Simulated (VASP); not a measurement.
# ZrTi2 (P6/mmm) in VASP: a series of runs

The runs below take ZrTi2 through single point, relaxation of cell and atoms, with PBEsol.

Everything below comes from runs of VASP 6.6.1. Logs are shortened: lines on timing, memory, paths and dates and some standing lists are left out, and cuts for length are marked.

## (1) The cell of the first run

Symmetry: P6/mmm, No. 191, hexagonal system. The conventional cell has a = 4.656 Å, b = 4.656 Å, c = 2.977 Å, α = 90.00°, β = 90.00°, γ = 120.00°. Zr (site symmetry 6/mmm) has 2 Zr at 2.98 Å and 12 Ti at 3.07 Å within 3.9 Å. Ti (site symmetry -6m2) has 5 Ti at 2.69 to 2.98 Å and 6 Zr at 3.07 Å within 3.5 Å.

## (2) Single point, PBEsol

File INCAR:

```
SYSTEM = ZrTi2
PREC = Accurate
ENCUT = 520
EDIFF = 1E-6
ISMEAR = 0
SIGMA = 0.1
LREAL = .False.
LASPH = .True.
NELM = 100
ALGO = Normal
ISIF = 2
LWAVE = .False.
LCHARG = .False.
GGA = PS
NBANDS = 25
```

File KPOINTS:

```
regular mesh
0
Gamma
  12 12 14
  0 0 0
```

File POSCAR:

```
ZrTi2
1.0
    4.6561500482      0.0000000000      0.0000000000
   -2.3280750241      4.0323442256      0.0000000000
    0.0000000000      0.0000000000      2.9772118992
Zr Ti
1 2
Direct
    0.0000000000      0.0000000000      0.0000000000
    0.6666666667      0.3333333333      0.5000000000
    0.3333333333      0.6666666667      0.5000000000
```

Potentials or basis: VASP PAW PBE potentials, release 64 (Zr_sv, Ti_sv).

Run with:

```console
$ cat potpaw_PBE.64/Zr_sv/POTCAR potpaw_PBE.64/Ti_sv/POTCAR > POTCAR
$ mpirun -np 1 vasp_std > vasp.out
```

OUTCAR:

```text
SYSTEM = ZrTi2
   PREC = Accurate
   ENCUT = 520
   EDIFF = 1E-6
   ISMEAR = 0
   LREAL = .False.
   LASPH = .True.
   NELM = 100
   ISIF = 2
   GGA = PS

 ion  position               nearest neighbor table
   1  0.000  0.000  0.000-   2 3.07   3 3.07   2 3.07   3 3.07   2 3.07   2 3.07   3 3.07   3 3.07
                             2 3.07   2 3.07   3 3.07   3 3.07
   2  0.667  0.333  0.500-   3 2.69   3 2.69   3 2.69   1 3.07   1 3.07   1 3.07   1 3.07   1 3.07
                             1 3.07
   3  0.333  0.667  0.500-   2 2.69   2 2.69   2 2.69   1 3.07   1 3.07   1 3.07   1 3.07   1 3.07
                             1 3.07

  LATTYP: Found a hexagonal cell.
 ALAT       =     4.6561500482
 C/A-ratio  =     0.6394149390

  Lattice vectors:

 A1 = (   4.6561500482,   0.0000000000,   0.0000000000)
 A2 = (  -2.3280750241,   4.0323442256,   0.0000000000)
 A3 = (   0.0000000000,   0.0000000000,   2.9772118992)

Analysis of symmetry for initial positions (statically):
=====================================================================
 Subroutine PRICEL returns:
 Original cell was already a primitive cell.

 Routine SETGRP: Setting up the symmetry group for a
 hexagonal supercell.

 Subroutine GETGRP returns: Found 24 space group operations
 (whereof 24 operations were pure point group operations)
 out of a pool of 24 trial point group operations.

The static configuration has the point symmetry D_6h.

Analysis of symmetry for dynamics (positions and initial velocities):
=====================================================================
 Subroutine PRICEL returns:
 Original cell was already a primitive cell.

 Routine SETGRP: Setting up the symmetry group for a
 hexagonal supercell.

 Subroutine GETGRP returns: Found 24 space group operations
 (whereof 24 operations were pure point group operations)
 out of a pool of 24 trial point group operations.

The dynamic configuration has the point symmetry D_6h.

 Subroutine INISYM returns: Found 24 space group operations
 (whereof 24 operations are pure point group operations),
 and found     1 'primitive' translations

----------------------------------------------------------------------------------------

                                     Primitive cell

  volume of cell :      55.8977

  direct lattice vectors                    reciprocal lattice vectors
     4.656150048  0.000000000  0.000000000     0.214769711  0.123997350  0.000000000
    -2.328075024  4.032344226  0.000000000     0.000000000  0.247994701  0.000000000
     0.000000000  0.000000000  2.977211899     0.000000000  0.000000000  0.335884725

  length of vectors
     4.656150048  4.656150048  2.977211899     0.247994701  0.247994701  0.335884725

  position of ions in fractional coordinates (direct lattice)
     0.000000000  0.000000000  0.000000000
     0.666666667  0.333333333  0.500000000
     0.333333333  0.666666667  0.500000000

  ion indices of the primitive-cell ions
   primitive index   ion index
                 1           1
                 2           2
                 3           3

----------------------------------------------------------------------------------------

 KPOINTS: regular mesh

Automatic generation of k-mesh.
 Grid dimensions read from file:
 generate k-points for:   12   12   14

 Generating k-lattice:

  Cartesian coordinates                     Fractional coordinates (reciprocal lattice)
     0.017897476  0.010333113  0.000000000     0.083333333  0.000000000  0.000000000
     0.000000000  0.020666225  0.000000000     0.000000000  0.083333333  0.000000000
     0.000000000  0.000000000  0.023991766     0.000000000  0.000000000  0.071428571

  Length of vectors
     0.020666225  0.020666225  0.023991766

  Shift w.r.t. Gamma in fractional coordinates (k-lattice)
     0.000000000  0.000000000  0.000000000

 Subroutine IBZKPT returns following result:
 ===========================================

 Found    152 irreducible k-points:

 Following reciprocal coordinates:
            Coordinates               Weight
  0.000000  0.000000  0.000000      1.000000
  0.083333 -0.000000  0.000000      6.000000
  0.166667 -0.000000  0.000000      6.000000
  0.250000  0.000000  0.000000      6.000000
  0.333333 -0.000000  0.000000      6.000000
  0.416667  0.000000  0.000000      6.000000
[... 16 lines left out ...]
  0.250000  0.000000  0.071429     12.000000
  0.333333 -0.000000  0.071429     12.000000
 [... further k-points ...]
   k-points           NKPTS =    152   k-points in BZ     NKDIM =    152   number of bands    NBANDS=     25
   number of dos      NEDOS =    301   number of ions     NIONS =      3
   total plane-waves  NPLWV =  31104
   dimension x,y,z NGX =    36 NGY =   36 NGZ =   24
   dimension x,y,z NGXF=    72 NGYF=   72 NGZF=   48
   ions per type =               1   2
   NGX,Y,Z   is equivalent  to a cutoff of  12.85, 12.85, 13.40 a.u.
   NGXF,Y,Z  is equivalent  to a cutoff of  25.71, 25.71, 26.80 a.u.
 SYSTEM =  ZrTi2
   PREC   = accura    normal or accurate (medium, high low for compatibility)
   ISTART =      0    job   : 0-new  1-cont  2-samecut
   ICHARG =      2    charge: 1-file 2-atom 10-const
   ISPIN  =      1    spin polarized calculation?
   LNONCOLLINEAR =      F non collinear calculations
   LSORBIT =      F    spin-orbit coupling
   LASPH  =      T    aspherical Exc in radial PAW
   ENCUT  =  520.0 eV  38.22 Ry    6.18 a.u.   8.66  8.66  5.54*2*pi/ulx,y,z
   NELM   =    100;   NELMIN=  2; NELMDL= -5     # of ELM steps
   EDIFF  = 0.1E-05   stopping-criterion for ELM
   LREAL  =      F    real-space projection
   EDIFFG = 0.1E-04   stopping-criterion for IOM
   NSW    =      0    number of steps for IOM
   IBRION =     -1    ionic relax: 0-MD 1-quasi-New 2-CG
   NFREE  =      0    steps in history (QN), initial steepest desc. (CG)
   ISIF   =      2    stress and relaxation
   ISYM   =      2    0-nonsym 1-usesym 2-fastsym
   POTIM  = 0.5000    time-step for ionic-motion
   TEBEG  =    0.0;   TEEND  =   0.0 temperature during run
   PSTRESS=    0.0 pullay stress
   NELECT =      36.0000    total number of electrons
   NUPDOWN=      -1.0000    fix difference up-down
   EMIN   =  10.00;   EMAX   =-10.00  energy-range for DOS
   EFERMI =   0.00;   METHOD = LEGACY
   ISMEAR =     0;   SIGMA  =   0.10  broadening in eV -4-tet -1-fermi 0-gaus
   EFERMI_NEDOS =   21; number of points for ismear=-14 and -15
   IALGO  =     38    algorithm
   IMIX   =      4    mixing-type and parameters
     AMIX     =   0.40;   BMIX     =  1.00
     AMIX_MAG =   1.60;   BMIX_MAG =  1.00
  volume/ion in A,a.u.               =      18.63       125.74
  Fermi-wavevector in a.u.,A,eV,Ry     =   1.413766  2.671631 27.194435  1.998735
  Thomas-Fermi vector in A             =   2.535378
   LORBIT       =      0    0 simple, 1 ext, 2 COOP (PROOUT), +10 PAW based schemes
   GGA     = PS    functional components
   LHFCALC =     F    Hartree Fock is set to
   AEXX    =    0.0000 exact exchange contribution
   IVDW    =     0    specifies the selected vdW correction
   LEPSILON=     F    determine dielectric tensor
   LRPA    =     F    only Hartree local field effects (RPA)
 non-spin polarized calculation
 Gauss-broadening in eV      SIGMA  =   0.10
  energy-cutoff  :      520.00
  volume of cell :       55.90
 maximum number of plane-waves:      1523
 NGX is ok and might be reduce to    36
   NGX = 17   NGY = 17   NGZ = 11

 number of electron      35.9999994 magnetization

 Free energy of the ion-electron system (eV)
  ---------------------------------------------------
  ext. energy  EPLUGINS =         0.00000000
  ---------------------------------------------------
  free energy    TOTEN  =       -25.68915427 eV

  energy without entropy =      -25.67298261  energy(sigma->0) =      -25.68106844

 E-fermi :   8.8231     XC(G=0): -11.6331

 val. band max:        8.8210634559   @ k =   0.3333   0.2500   0.4286
 cond. band min:       8.8269926824   @ k =   0.3333   0.2500   0.2143
 fundamental gap:      0.0059292265
 Fermi energy:         8.8230550932

 k-point     1 :       0.0000    0.0000    0.0000
  band No.  band energies     occupation
      1     -47.6666      2.00000
      2     -47.5153      2.00000
      3     -39.5796      2.00000
      4     -24.1933      2.00000
      5     -24.1933      2.00000
      6     -23.8806      2.00000
[... 17 lines left out ...]
     24      10.3257      0.00000
     25      10.8065      0.00000

 k-point     2 :       0.0833   -0.0000    0.0000
  band No.  band energies     occupation
      1     -47.6643      2.00000
      2     -47.5176      2.00000
      3     -39.5797      2.00000
      4     -24.1973      2.00000
      5     -24.1884      2.00000
      6     -23.8788      2.00000
[... 17 lines left out ...]
     24      10.3170      0.00000
     25      10.9407      0.00000

 k-point     3 :       0.1667   -0.0000    0.0000
  band No.  band energies     occupation
      1     -47.6577      2.00000
      2     -47.5243      2.00000
      3     -39.5800      2.00000
      4     -24.2079      2.00000
      5     -24.1737      2.00000
      6     -23.8738      2.00000
[... 17 lines left out ...]
     24      10.5459      0.00000
     25      11.2137      0.00000

 k-point     4 :       0.2500    0.0000    0.0000
  band No.  band energies     occupation
      1     -47.6474      2.00000
      2     -47.5347      2.00000
      3     -39.5803      2.00000
      4     -24.2217      2.00000
      5     -24.1498      2.00000
      6     -23.8660      2.00000
[... 17 lines left out ...]
     24      10.8738      0.00000
     25      11.4038      0.00000
[... 477 lines left out ...]
 k-point    22 :       0.1667   -0.0000    0.0714
  band No.  band energies     occupation
      1     -47.6561      2.00000
      2     -47.5228      2.00000
      3     -39.5747      2.00000
      4     -24.2059      2.00000
      5     -24.1717      2.00000
      6     -23.8890      2.00000
[... 17 lines left out ...]
     24      10.5690      0.00000
     25      11.2321      0.00000

 k-point    23 :       0.2500    0.0000    0.0714
  band No.  band energies     occupation
      1     -47.6458      2.00000
      2     -47.5332      2.00000
      3     -39.5750      2.00000
      4     -24.2195      2.00000
      5     -24.1479      2.00000
      6     -23.8812      2.00000
[... 17 lines left out ...]
     24      10.8205      0.00000
     25      11.4353      0.00000

 k-point    24 :       0.3333   -0.0000    0.0714
  band No.  band energies     occupation
      1     -47.6331      2.00000
      2     -47.5459      2.00000
      3     -39.5753      2.00000
      4     -24.2324      2.00000
      5     -24.1182      2.00000
      6     -23.8717      2.00000
[... 17 lines left out ...]
     24      11.1227      0.00000
     25      11.3897      0.00000

 [... further k-points ...]

------------------------ aborting loop because EDIFF is reached ----------------------------------------

  FORCE on cell =-STRESS in cart. coord.  units (eV):
  Direction    XX          YY          ZZ          XY          YZ          ZX
  --------------------------------------------------------------------------------------
  -------------------------------------------------------------------------------------
  Total        0.1225943      0.1225943      0.2063315      0.0000000     -0.0000000      0.0000000
  in kB        3.5138772      3.5138772      5.9140053      0.0000000     -0.0000000      0.0000000
  external PRESSURE =       4.3139199 kB  Pullay stress =       0.0000000 kB

 VOLUME and BASIS-vectors are now :
 -----------------------------------------------------------------------------
  energy-cutoff  :      520.00
  volume of cell :       55.90
      direct lattice vectors                 reciprocal lattice vectors
     4.656150048  0.000000000  0.000000000     0.214769711  0.123997350  0.000000000
    -2.328075024  4.032344226  0.000000000     0.000000000  0.247994701  0.000000000
     0.000000000  0.000000000  2.977211899     0.000000000  0.000000000  0.335884725

 POSITION                                       TOTAL-FORCE (eV/Angst)
 -----------------------------------------------------------------------------------
      0.00000      0.00000      0.00000         0.000000      0.000000      0.000000
      2.32808      1.34411      1.48861         0.000000      0.000000      0.000000
     -0.00000      2.68823      1.48861        -0.000000      0.000000     -0.000000
 -----------------------------------------------------------------------------------
    total drift:                                0.000000      0.000000     -0.000000

  FREE ENERGIE OF THE ION-ELECTRON SYSTEM (eV)
  ---------------------------------------------------
  free  energy   TOTEN  =       -25.6891542656 eV

  energy  without entropy=      -25.6729826074  energy(sigma->0) =      -25.68106844
```

It took 2.6 min on 1 thread of AMD EPYC 9R45 (Zen 5), shared host; peak memory 0.29 GiB.

Results:

```
Free energy            : -25.6892 eV
Pressure               : 0.4 GPa
Band gap on the k mesh : zero (band 18 reaches 9.09 eV, above the bottom of band 19 at 8.69 eV)
```

Caveat: the PAW data sets were made with another functional, which shifts forces and pressure a little.

(Part 1 of 2 ends here.)
